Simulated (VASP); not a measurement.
Write the native input for VASP 6.6.1 that does the following.

```
Task                   : single point
Functional             : PBEsol
Potentials or basis    : VASP PAW PBE potentials, release 64 (K_sv, Na_pv)
Cutoff                 : 520 eV
k mesh                 : 4 × 4 × 4
Occupations            : fermi-dirac, width 0.05 eV
Spin                   : no spin polarisation
Dipole correction      : no
Further INCAR settings : ALGO = Normal; EDIFF = 1e-06; NBANDS = 25
```

The structure of K3Na lies in POSCAR:

```
K3Na
1.0
    0.0000000000      4.9480270190      4.9480270190
    4.9480270190      0.0000000000      4.9480270190
    4.9480270190      4.9480270190      0.0000000000
K Na
3 1
Direct
    0.2500000000      0.2500000000      0.2500000000
    0.7500000000      0.7500000000      0.7500000000
    0.5000000000      0.5000000000      0.5000000000
    0.0000000000      0.0000000000      0.0000000000
```

These files were run (other wordings do the same):

INCAR

```
SYSTEM = K3Na
PREC = Accurate
ENCUT = 520
EDIFF = 1E-6
ISMEAR = -1
SIGMA = 0.05
LREAL = .False.
LASPH = .True.
NELM = 80
ALGO = Normal
ISIF = 2
LWAVE = .False.
LCHARG = .False.
GGA = PS
NBANDS = 25
```

KPOINTS

```
Automatic mesh
0
Gamma
  4 4 4
  0 0 0
```

Potentials or basis: VASP PAW PBE potentials, release 64 (K_sv, Na_pv).

Launch:

```sh
$ cat potpaw_PBE.64/K_sv/POTCAR potpaw_PBE.64/Na_pv/POTCAR > POTCAR
$ mpirun -np 1 vasp_std > vasp.out
```

Results of the run:

```
Pressure               : 0.0 GPa
Band gap on the k mesh : zero (bands 17 and 18 overlap by 1.75 eV)
```

Caveat: the PAW data sets were made with another functional, which shifts forces and pressure a little.

It took 100 s on 1 thread of AMD EPYC 7R13, on a shared host, peak memory 0.37 GiB.
